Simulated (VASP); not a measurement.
# YB2 in VASP: a series of runs

Runs on YB2. Level: PBE. Tasks: single point.

Everything below comes from runs of VASP 6.6.1. Logs are shortened: lines on timing, memory, paths and dates and some standing lists are left out, and cuts for length are marked.

## (1) The structure

The cell holds a slab with vacuum, 12 atoms: a = 3.304 Å, b = 3.846 Å, c = 16.492 Å, α = 90.00°, β = 90.00°, γ = 90.00°.

## (2) Single point, PBE

Input file INCAR:

```
PREC     = Accurate       # precision mode
ENCUT    = 400            # plane-wave cutoff, eV
EDIFF    = 1E-7           # SCF threshold, eV
ISMEAR   = 1              # smearing method
SIGMA    = 0.1            # smearing width, eV
LREAL    = F              # projectors in reciprocal space
LASPH    = T              # aspherical terms in the spheres
NELM     = 120            # most SCF steps
ALGO     = Normal         # electronic algorithm
ISIF     = 2              # what is computed and relaxed
LWAVE    = F              # write WAVECAR
LCHARG   = F              # write CHGCAR
LDIPOL   = T            
IDIPOL   = 3            
DIPOL    = 0.5 0.5 0.500
GGA      = PE             # functional
NBANDS   = 54             # bands
LVHAR    = T            
LVACPOTAV= T
```

Input file KPOINTS:

```
regular mesh
0
Gamma
  10 9 1
```

Input file POSCAR:

```
YB2
1.0
    3.3041995067      0.0000000000      0.0000000000
    0.0000000000      3.8465000000      0.0000000000
    0.0000000000      0.0000000000     16.4922426103
B Y
8 4
Direct
    0.0000000001      0.5000000000      0.1819037029
    0.0000000000      0.5000000000      0.2975750837
    0.5000000001      0.5000000000      0.3554107741
    0.5000000000      0.5000000000      0.4710821548
    0.0000000001      0.5000000000      0.5289178452
    0.0000000000      0.5000000000      0.6445892259
    0.5000000001      0.5000000000      0.7024249163
    0.5000000000      0.5000000000      0.8180962971
    0.5000000000      0.0000000000      0.2397393933
    0.0000000000      0.0000000000      0.4132464644
    0.5000000000      0.0000000000      0.5867535356
    0.0000000000      0.0000000000      0.7602606067
```

Potentials or basis: VASP PAW PBE potentials, release 64 (B, Y_sv).

Launch:

```bash
cat potpaw_PBE.64/B/POTCAR potpaw_PBE.64/Y_sv/POTCAR > POTCAR
mpirun -np 1 vasp_std > vasp.out
```

OUTCAR:

```text
PREC = Accurate
   ENCUT = 400
   EDIFF = 1E-7
   ISMEAR = 1
   LREAL = F
   LASPH = T
   NELM = 120
   ISIF = 2
   GGA = PE

 Found     30 irreducible k-points:

 Following reciprocal coordinates:
            Coordinates               Weight
  0.000000  0.000000  0.000000      1.000000
  0.100000  0.000000  0.000000      2.000000
  0.200000  0.000000  0.000000      2.000000
  0.300000  0.000000  0.000000      2.000000
  0.400000  0.000000  0.000000      2.000000
  0.500000  0.000000  0.000000      1.000000
   k-points           NKPTS =     30   k-points in BZ     NKDIM =     30   number of bands    NBANDS=     54
   number of dos      NEDOS =    301   number of ions     NIONS =     12
   total plane-waves  NPLWV =  72576
   dimension x,y,z NGX =    24 NGY =   28 NGZ =  108
   dimension x,y,z NGXF=    48 NGYF=   56 NGZF=  216
   ions per type =               8   4
   NGX,Y,Z   is equivalent  to a cutoff of  12.08, 12.10, 10.89 a.u.
   NGXF,Y,Z  is equivalent  to a cutoff of  24.15, 24.20, 21.77 a.u.
 SYSTEM =  unknown system
   PREC   = accura    normal or accurate (medium, high low for compatibility)
   ISTART =      0    job   : 0-new  1-cont  2-samecut
   ICHARG =      2    charge: 1-file 2-atom 10-const
   ISPIN  =      1    spin polarized calculation?
   LNONCOLLINEAR =      F non collinear calculations
   LSORBIT =      F    spin-orbit coupling
   LASPH  =      T    aspherical Exc in radial PAW
   ENCUT  =  400.0 eV  29.40 Ry    5.42 a.u.   5.39  6.27 26.89*2*pi/ulx,y,z
   NELM   =    120;   NELMIN=  2; NELMDL= -5     # of ELM steps
   EDIFF  = 0.1E-06   stopping-criterion for ELM
   LREAL  =      F    real-space projection
   EDIFFG = 0.1E-05   stopping-criterion for IOM
   NSW    =      0    number of steps for IOM
   IBRION =     -1    ionic relax: 0-MD 1-quasi-New 2-CG
   NFREE  =      0    steps in history (QN), initial steepest desc. (CG)
   ISIF   =      2    stress and relaxation
   ISYM   =      2    0-nonsym 1-usesym 2-fastsym
   POTIM  = 0.5000    time-step for ionic-motion
   TEBEG  =    0.0;   TEEND  =   0.0 temperature during run
   PSTRESS=    0.0 pullay stress
   NELECT =      68.0000    total number of electrons
   NUPDOWN=      -1.0000    fix difference up-down
   EMIN   =  10.00;   EMAX   =-10.00  energy-range for DOS
   EFERMI =   0.00;   METHOD = LEGACY
   ISMEAR =     1;   SIGMA  =   0.10  broadening in eV -4-tet -1-fermi 0-gaus
   EFERMI_NEDOS =   21; number of points for ismear=-14 and -15
   IALGO  =     38    algorithm
   IMIX   =      4    mixing-type and parameters
     AMIX     =   0.40;   BMIX     =  1.00
     AMIX_MAG =   1.60;   BMIX_MAG =  1.00
  volume/ion in A,a.u.               =      17.47       117.88
  Fermi-wavevector in a.u.,A,eV,Ry     =   1.124883  2.125720 17.216282  1.265361
  Thomas-Fermi vector in A             =   2.261557
   LORBIT       =      0    0 simple, 1 ext, 2 COOP (PROOUT), +10 PAW based schemes
   GGA     = PE    functional components
   LHFCALC =     F    Hartree Fock is set to
   AEXX    =    0.0000 exact exchange contribution
   IVDW    =     0    specifies the selected vdW correction
   LEPSILON=     F    determine dielectric tensor
   LRPA    =     F    only Hartree local field effects (RPA)
 non-spin polarized calculation
 Methfessel and Paxton  Order N= 1 SIGMA  =   0.10
  energy-cutoff  :      400.00
  volume of cell :      209.61
 maximum number of plane-waves:      3863
 NGX is ok and might be reduce to    24
   NGX = 11   NGY = 13   NGZ = 53

 number of electron      67.9999997 magnetization

 dipolmoment           0.000000      0.000000     -0.000000 electrons x Angstroem

 Free energy of the ion-electron system (eV)
  ---------------------------------------------------
  ext. energy  EPLUGINS =         0.00000000
  ---------------------------------------------------
  free energy    TOTEN  =       -80.29630046 eV

  energy without entropy =      -80.29559572  energy(sigma->0) =      -80.29606554

 E-fermi :   1.9351     XC(G=0):  -9.0398

 val. band max:        1.9347199737   @ k =   0.3000   0.4444   0.0000
 cond. band min:       1.9371446509   @ k =   0.4000   0.1111   0.0000
 fundamental gap:      0.0024246773
 Fermi energy:         1.9351334723

 k-point     1 :       0.0000    0.0000    0.0000
  band No.  band energies     occupation
      1     -39.4234      2.00000
      2     -39.4222      2.00000
      3     -39.2205      2.00000
      4     -39.1574      2.00000
      5     -19.8919      2.00000
      6     -19.7120      2.00000
[... 38 lines left out ...]
     45       6.7525      0.00000
     46       6.7759      0.00000

 k-point     2 :       0.1000    0.0000    0.0000
  band No.  band energies     occupation
      1     -39.4169      2.00000
      2     -39.4159      2.00000
      3     -39.2134      2.00000
      4     -39.1531      2.00000
      5     -19.8679      2.00000
      6     -19.7060      2.00000
[... 38 lines left out ...]
     45       6.8425      0.00000
     46       6.9756      0.00000

 k-point     3 :       0.2000    0.0000    0.0000
  band No.  band energies     occupation
      1     -39.4000      2.00000
      2     -39.3993      2.00000
      3     -39.1942      2.00000
      4     -39.1425      2.00000
      5     -19.8058      2.00000
      6     -19.7041      2.00000
[... 136 lines left out ...]
     45       6.4021      0.00000
     46       7.3299      0.00000

 k-point     6 :       0.5000    0.0000    0.0000
  band No.  band energies     occupation
      1     -39.3554      2.00000
      2     -39.3554      2.00000
      3     -39.1290      2.00000
      4     -39.1290      2.00000
      5     -19.9437      2.00000
      6     -19.9437      2.00000
[... 38 lines left out ...]
     45       6.8946      0.00000
     46       6.8946      0.00000

 [... further k-points ...]

 [bands above 46 left out]

------------------------ aborting loop because EDIFF is reached ----------------------------------------

  FORCE on cell =-STRESS in cart. coord.  units (eV):
  Direction    XX          YY          ZZ          XY          YZ          ZX
  --------------------------------------------------------------------------------------
  -------------------------------------------------------------------------------------
  Total       -2.0316885     -2.2726943     -4.9591057      0.0000000      0.0000000      0.0000000
  in kB      -15.5294470    -17.3716025    -37.9055002      0.0000000      0.0000000      0.0000000
  external PRESSURE =     -23.6021832 kB  Pullay stress =       0.0000000 kB

 VOLUME and BASIS-vectors are now :
 -----------------------------------------------------------------------------
  energy-cutoff  :      400.00
  volume of cell :      209.61
      direct lattice vectors                 reciprocal lattice vectors
     3.304199507  0.000000000  0.000000000     0.302645164  0.000000000  0.000000000
     0.000000000  3.846500000  0.000000000     0.000000000  0.259976602  0.000000000
     0.000000000  0.000000000 16.492242610     0.000000000  0.000000000  0.060634568

 POSITION                                       TOTAL-FORCE (eV/Angst)
 -----------------------------------------------------------------------------------
      0.00000      1.92325      3.00000         0.000000      0.000000      2.482218
      0.00000      1.92325      4.90768         0.000000      0.000000     -0.304725
      1.65210      1.92325      5.86152         0.000000      0.000000      0.202860
      1.65210      1.92325      7.76920         0.000000      0.000000      0.223381
      0.00000      1.92325      8.72304         0.000000      0.000000     -0.223381
      0.00000      1.92325     10.63072         0.000000      0.000000     -0.202860
      1.65210      1.92325     11.58456         0.000000      0.000000      0.304725
      1.65210      1.92325     13.49224         0.000000      0.000000     -2.482218
      1.65210      0.00000      3.95384         0.000000      0.000000     -2.256319
      0.00000      0.00000      6.81536         0.000000      0.000000     -0.328192
      1.65210      0.00000      9.67688         0.000000      0.000000      0.328192
      0.00000      0.00000     12.53840         0.000000      0.000000      2.256319
 -----------------------------------------------------------------------------------
    total drift:                               -0.000000      0.000000     -0.000000

  FREE ENERGIE OF THE ION-ELECTRON SYSTEM (eV)
  ---------------------------------------------------
  free  energy   TOTEN  =       -80.2963004557 eV

  energy  without entropy=      -80.2955957188  energy(sigma->0) =      -80.29606554
```

OSZICAR:

```text
N       E                     dE             d eps       ncg     rms          rms(c)
DAV:   1     0.296401042859E+03    0.29640E+03   -0.27691E+04  3440   0.977E+02
DAV:   2    -0.567864175324E+02   -0.35319E+03   -0.33458E+03  3790   0.268E+02
[... 13 lines left out ...]
DAV:  16    -0.802963270545E+02    0.97725E-06   -0.11229E-04  4240   0.395E-02    0.885E-02
DAV:  17    -0.802963276649E+02   -0.61037E-06   -0.19393E-05  4520   0.174E-02    0.413E-02
DAV:  18    -0.802963088102E+02    0.18855E-04   -0.54822E-05  3920   0.275E-02    0.365E-02
DAV:  19    -0.802963024701E+02    0.63401E-05   -0.99784E-06  4440   0.932E-03    0.290E-02
DAV:  20    -0.802963006000E+02    0.18701E-05   -0.17798E-06  4320   0.722E-03    0.584E-03
DAV:  21    -0.802963004225E+02    0.17754E-06   -0.75390E-07  4432   0.295E-03    0.165E-03
DAV:  22    -0.802963004557E+02   -0.33181E-07   -0.51445E-08  2448   0.999E-04
   1 F= -.80296300E+02 E0= -.80296066E+02  d E =-.704737E-03
```

stdout:

```text
POSCAR found type information on POSCAR B Y
 POSCAR found :  2 types and      12 ions
 scaLAPACK will be used
 LDA part: xc-table for (Slater+PW92), standard interpolation
 POSCAR, INCAR and KPOINTS ok, starting setup
 FFT: planning ... GRIDC
[... 61 lines left out ...]
|           W    W  A    A  R    R  N    N  II  N    N   GGGG   !!!           |
|                                                                             |
|     Did not find any points to average over, which means that no vacuum     |
|     field-free region was found. Please increase the size of  your cell     |
|     in the dimension of the dipole correction to obtain accurate            |
|     workfunction values.                                                    |
|                                                                             |
 -----------------------------------------------------------------------------
```

Wall time 3.7 min (1 thread of Intel Xeon 6975P-C (Granite Rapids), shared host); peak memory 0.35 GiB.

These settings aren't checked as converged: the numbers below hold their error.

What came out:

```yaml
Free_energy: -80.2963 eV
Largest_force: 2.482 eV/Å
Band_gap_on_the_k_mesh: none (metal or under the smearing width)
```

## (3) Single point, PBE

This run uses another cell than the first one, of 23.82 Å³/atom, 1.364 times its volume.

INCAR: that of step 2 with these lines changed.

```diff
@@ -1,3 +1,3 @@
 PREC     = Accurate       # precision mode
-ENCUT    = 400            # plane-wave cutoff, eV
+ENCUT    = 300            # plane-wave cutoff, eV
 EDIFF    = 1E-7           # SCF threshold, eV
```

KPOINTS is that of step 2.

Input file POSCAR:

```
YB2
1.0
    3.3041995067      0.0000000000      0.0000000000
    0.0000000000      3.8465000000      0.0000000000
    0.0000000000      0.0000000000     22.4922426103
B Y
8 4
Direct
    0.0000000001      0.5000000000      0.2667586378
    0.0000000000      0.5000000000      0.3515736786
    0.5000000001      0.5000000000      0.3939811990
    0.5000000000      0.5000000000      0.4787962398
    0.0000000001      0.5000000000      0.5212037602
    0.0000000000      0.5000000000      0.6060188010
    0.5000000001      0.5000000000      0.6484263214
    0.5000000000      0.5000000000      0.7332413622
    0.5000000000      0.0000000000      0.3091661582
    0.0000000000      0.0000000000      0.4363887194
    0.5000000000      0.0000000000      0.5636112806
    0.0000000000      0.0000000000      0.6908338418
```

Potentials or basis: VASP PAW PBE potentials, release 64 (B, Y_sv).

Launch:

```bash
cat potpaw_PBE.64/B/POTCAR potpaw_PBE.64/Y_sv/POTCAR > POTCAR
mpirun -np 1 vasp_std > vasp.out
```

OUTCAR:

```text
PREC = Accurate
   ENCUT = 300
   EDIFF = 1E-7
   ISMEAR = 1
   LREAL = F
   LASPH = T
   NELM = 120
   ISIF = 2
   GGA = PE

 Found     30 irreducible k-points:

 Following reciprocal coordinates:
            Coordinates               Weight
  0.000000  0.000000  0.000000      1.000000
  0.100000  0.000000  0.000000      2.000000
  0.200000  0.000000  0.000000      2.000000
  0.300000  0.000000  0.000000      2.000000
  0.400000  0.000000  0.000000      2.000000
  0.500000  0.000000  0.000000      1.000000
   k-points           NKPTS =     30   k-points in BZ     NKDIM =     30   number of bands    NBANDS=     54
   number of dos      NEDOS =    301   number of ions     NIONS =     12
   total plane-waves  NPLWV =  61440
   dimension x,y,z NGX =    20 NGY =   24 NGZ =  128
   dimension x,y,z NGXF=    40 NGYF=   48 NGZF=  256
   ions per type =               8   4
   NGX,Y,Z   is equivalent  to a cutoff of  10.06, 10.37,  9.46 a.u.
   NGXF,Y,Z  is equivalent  to a cutoff of  20.13, 20.75, 18.92 a.u.
 SYSTEM =  unknown system
[... 362 lines left out ...]
     46       4.8225      0.00000

 [... further k-points ...]

 [bands above 46 left out]

------------------------ aborting loop because EDIFF is reached ----------------------------------------

  FORCE on cell =-STRESS in cart. coord.  units (eV):
  Direction    XX          YY          ZZ          XY          YZ          ZX
  --------------------------------------------------------------------------------------
  -------------------------------------------------------------------------------------
  Total       -3.0014265     -3.1249225     -6.0114615      0.0000000      0.0000000      0.0000000
  in kB      -16.8218417    -17.5139891    -33.6919305      0.0000000      0.0000000      0.0000000
  external PRESSURE =     -22.6759204 kB  Pullay stress =       0.0000000 kB

 VOLUME and BASIS-vectors are now :
 -----------------------------------------------------------------------------
  energy-cutoff  :      300.00
  volume of cell :      285.87
      direct lattice vectors                 reciprocal lattice vectors
     3.304199507  0.000000000  0.000000000     0.302645164  0.000000000  0.000000000
     0.000000000  3.846500000  0.000000000     0.000000000  0.259976602  0.000000000
     0.000000000  0.000000000 22.492242610     0.000000000  0.000000000  0.044459773

 POSITION                                       TOTAL-FORCE (eV/Angst)
 -----------------------------------------------------------------------------------
      0.00000      1.92325      6.00000         0.000000      0.000000      2.471345
      0.00000      1.92325      7.90768         0.000000      0.000000     -0.300003
      1.65210      1.92325      8.86152         0.000000      0.000000      0.202522
      1.65210      1.92325     10.76920         0.000000      0.000000      0.225518
      0.00000      1.92325     11.72304         0.000000      0.000000     -0.225518
      0.00000      1.92325     13.63072         0.000000      0.000000     -0.202522
      1.65210      1.92325     14.58456         0.000000      0.000000      0.300003
      1.65210      1.92325     16.49224         0.000000      0.000000     -2.471345
      1.65210      0.00000      6.95384         0.000000      0.000000     -2.257675
      0.00000      0.00000      9.81536         0.000000      0.000000     -0.331481
      1.65210      0.00000     12.67688         0.000000      0.000000      0.331481
      0.00000      0.00000     15.53840         0.000000      0.000000      2.257675
 -----------------------------------------------------------------------------------
    total drift:                               -0.000000      0.000000      0.000000

  FREE ENERGIE OF THE ION-ELECTRON SYSTEM (eV)
  ---------------------------------------------------
  free  energy   TOTEN  =       -80.2236869809 eV

  energy  without entropy=      -80.2226741245  energy(sigma->0) =      -80.22334936

 vacuum level on the upper side and lower side of the slab         5.708         5.708
```

Run time: 3.8 min. Hardware: 1 thread of Intel Xeon 6975P-C (Granite Rapids), shared host; peak memory 0.33 GiB.

The run converged, but a check on its numbers failed (symmetry, net force, bounds or a known fault of this set-up), so they aren't taken as properties of the slab.

Caveat: the cutoff lies under the usual one of these potentials, so the numbers hold a large basis-set error.

## (4) Single point, PBE

This run uses another cell than the first one, of 23.82 Å³/atom, 1.364 times its volume.

INCAR: that of step 3 with these lines changed.

```diff
@@ -1,3 +1,3 @@
 PREC     = Accurate       # precision mode
-ENCUT    = 300            # plane-wave cutoff, eV
+ENCUT    = 350            # plane-wave cutoff, eV
 EDIFF    = 1E-7           # SCF threshold, eV
```

KPOINTS is that of step 3.

POSCAR is that of step 3.

Launch:

```bash
cat potpaw_PBE.64/B/POTCAR potpaw_PBE.64/Y_sv/POTCAR > POTCAR
mpirun -np 1 vasp_std > vasp.out
```

It took 4.4 min on 1 thread of Intel Xeon 6975P-C (Granite Rapids), shared host; peak memory 0.35 GiB.

These settings aren't checked as converged: the numbers below hold their error.

Results:

- Free energy: -80.2879 eV
- Largest force: 2.483 eV/Å
- Band gap on the k mesh: none (metal or under the smearing width)
- Work function of the upper face: 5.85 eV
- Work function of the lower face: 5.85 eV

Caveat: the cutoff is under 1.25 times the usual one of these potentials, so pressure, stress and relaxed cells hold a basis-set (Pulay) error.

## (5) Single point, PBE

This run uses another cell than the first one, of 19.59 Å³/atom, 1.121 times its volume.

INCAR: that of step 4 with these lines changed.

```diff
@@ -1,3 +1,3 @@
 PREC     = Accurate       # precision mode
-ENCUT    = 350            # plane-wave cutoff, eV
+ENCUT    = 400            # plane-wave cutoff, eV
 EDIFF    = 1E-7           # SCF threshold, eV
```

Input file KPOINTS:

```
regular mesh
0
Gamma
  12 11 1
```

Input file POSCAR:

```
YB2
1.0
    3.3041995067      0.0000000000      0.0000000000
    0.0000000000      3.8465000000      0.0000000000
    0.0000000000      0.0000000000     18.4922426103
B Y
8 4
Direct
    0.0000000001      0.5000000000      0.2163069177
    0.0000000000      0.5000000000      0.3194680385
    0.5000000001      0.5000000000      0.3710485989
    0.5000000000      0.5000000000      0.4742097198
    0.0000000001      0.5000000000      0.5257902802
    0.0000000000      0.5000000000      0.6289514011
    0.5000000001      0.5000000000      0.6805319615
    0.5000000000      0.5000000000      0.7836930823
    0.5000000000      0.0000000000      0.2678874781
    0.0000000000      0.0000000000      0.4226291594
    0.5000000000      0.0000000000      0.5773708406
    0.0000000000      0.0000000000      0.7321125219
```

Launch:

```bash
cat potpaw_PBE.64/B/POTCAR potpaw_PBE.64/Y_sv/POTCAR > POTCAR
mpirun -np 1 vasp_std > vasp.out
```

It took 6.2 min on 1 thread of Intel Xeon 6975P-C (Granite Rapids), shared host; peak memory 0.45 GiB.

The run converged, but some of its settings lie outside the range that counts as converged, so its numbers aren't taken as properties of the slab.

What came out:

```yaml
Free_energy: -80.2882 eV
Largest_force: 2.474 eV/Å
Band_gap_on_the_k_mesh: none (metal or under the smearing width)
```
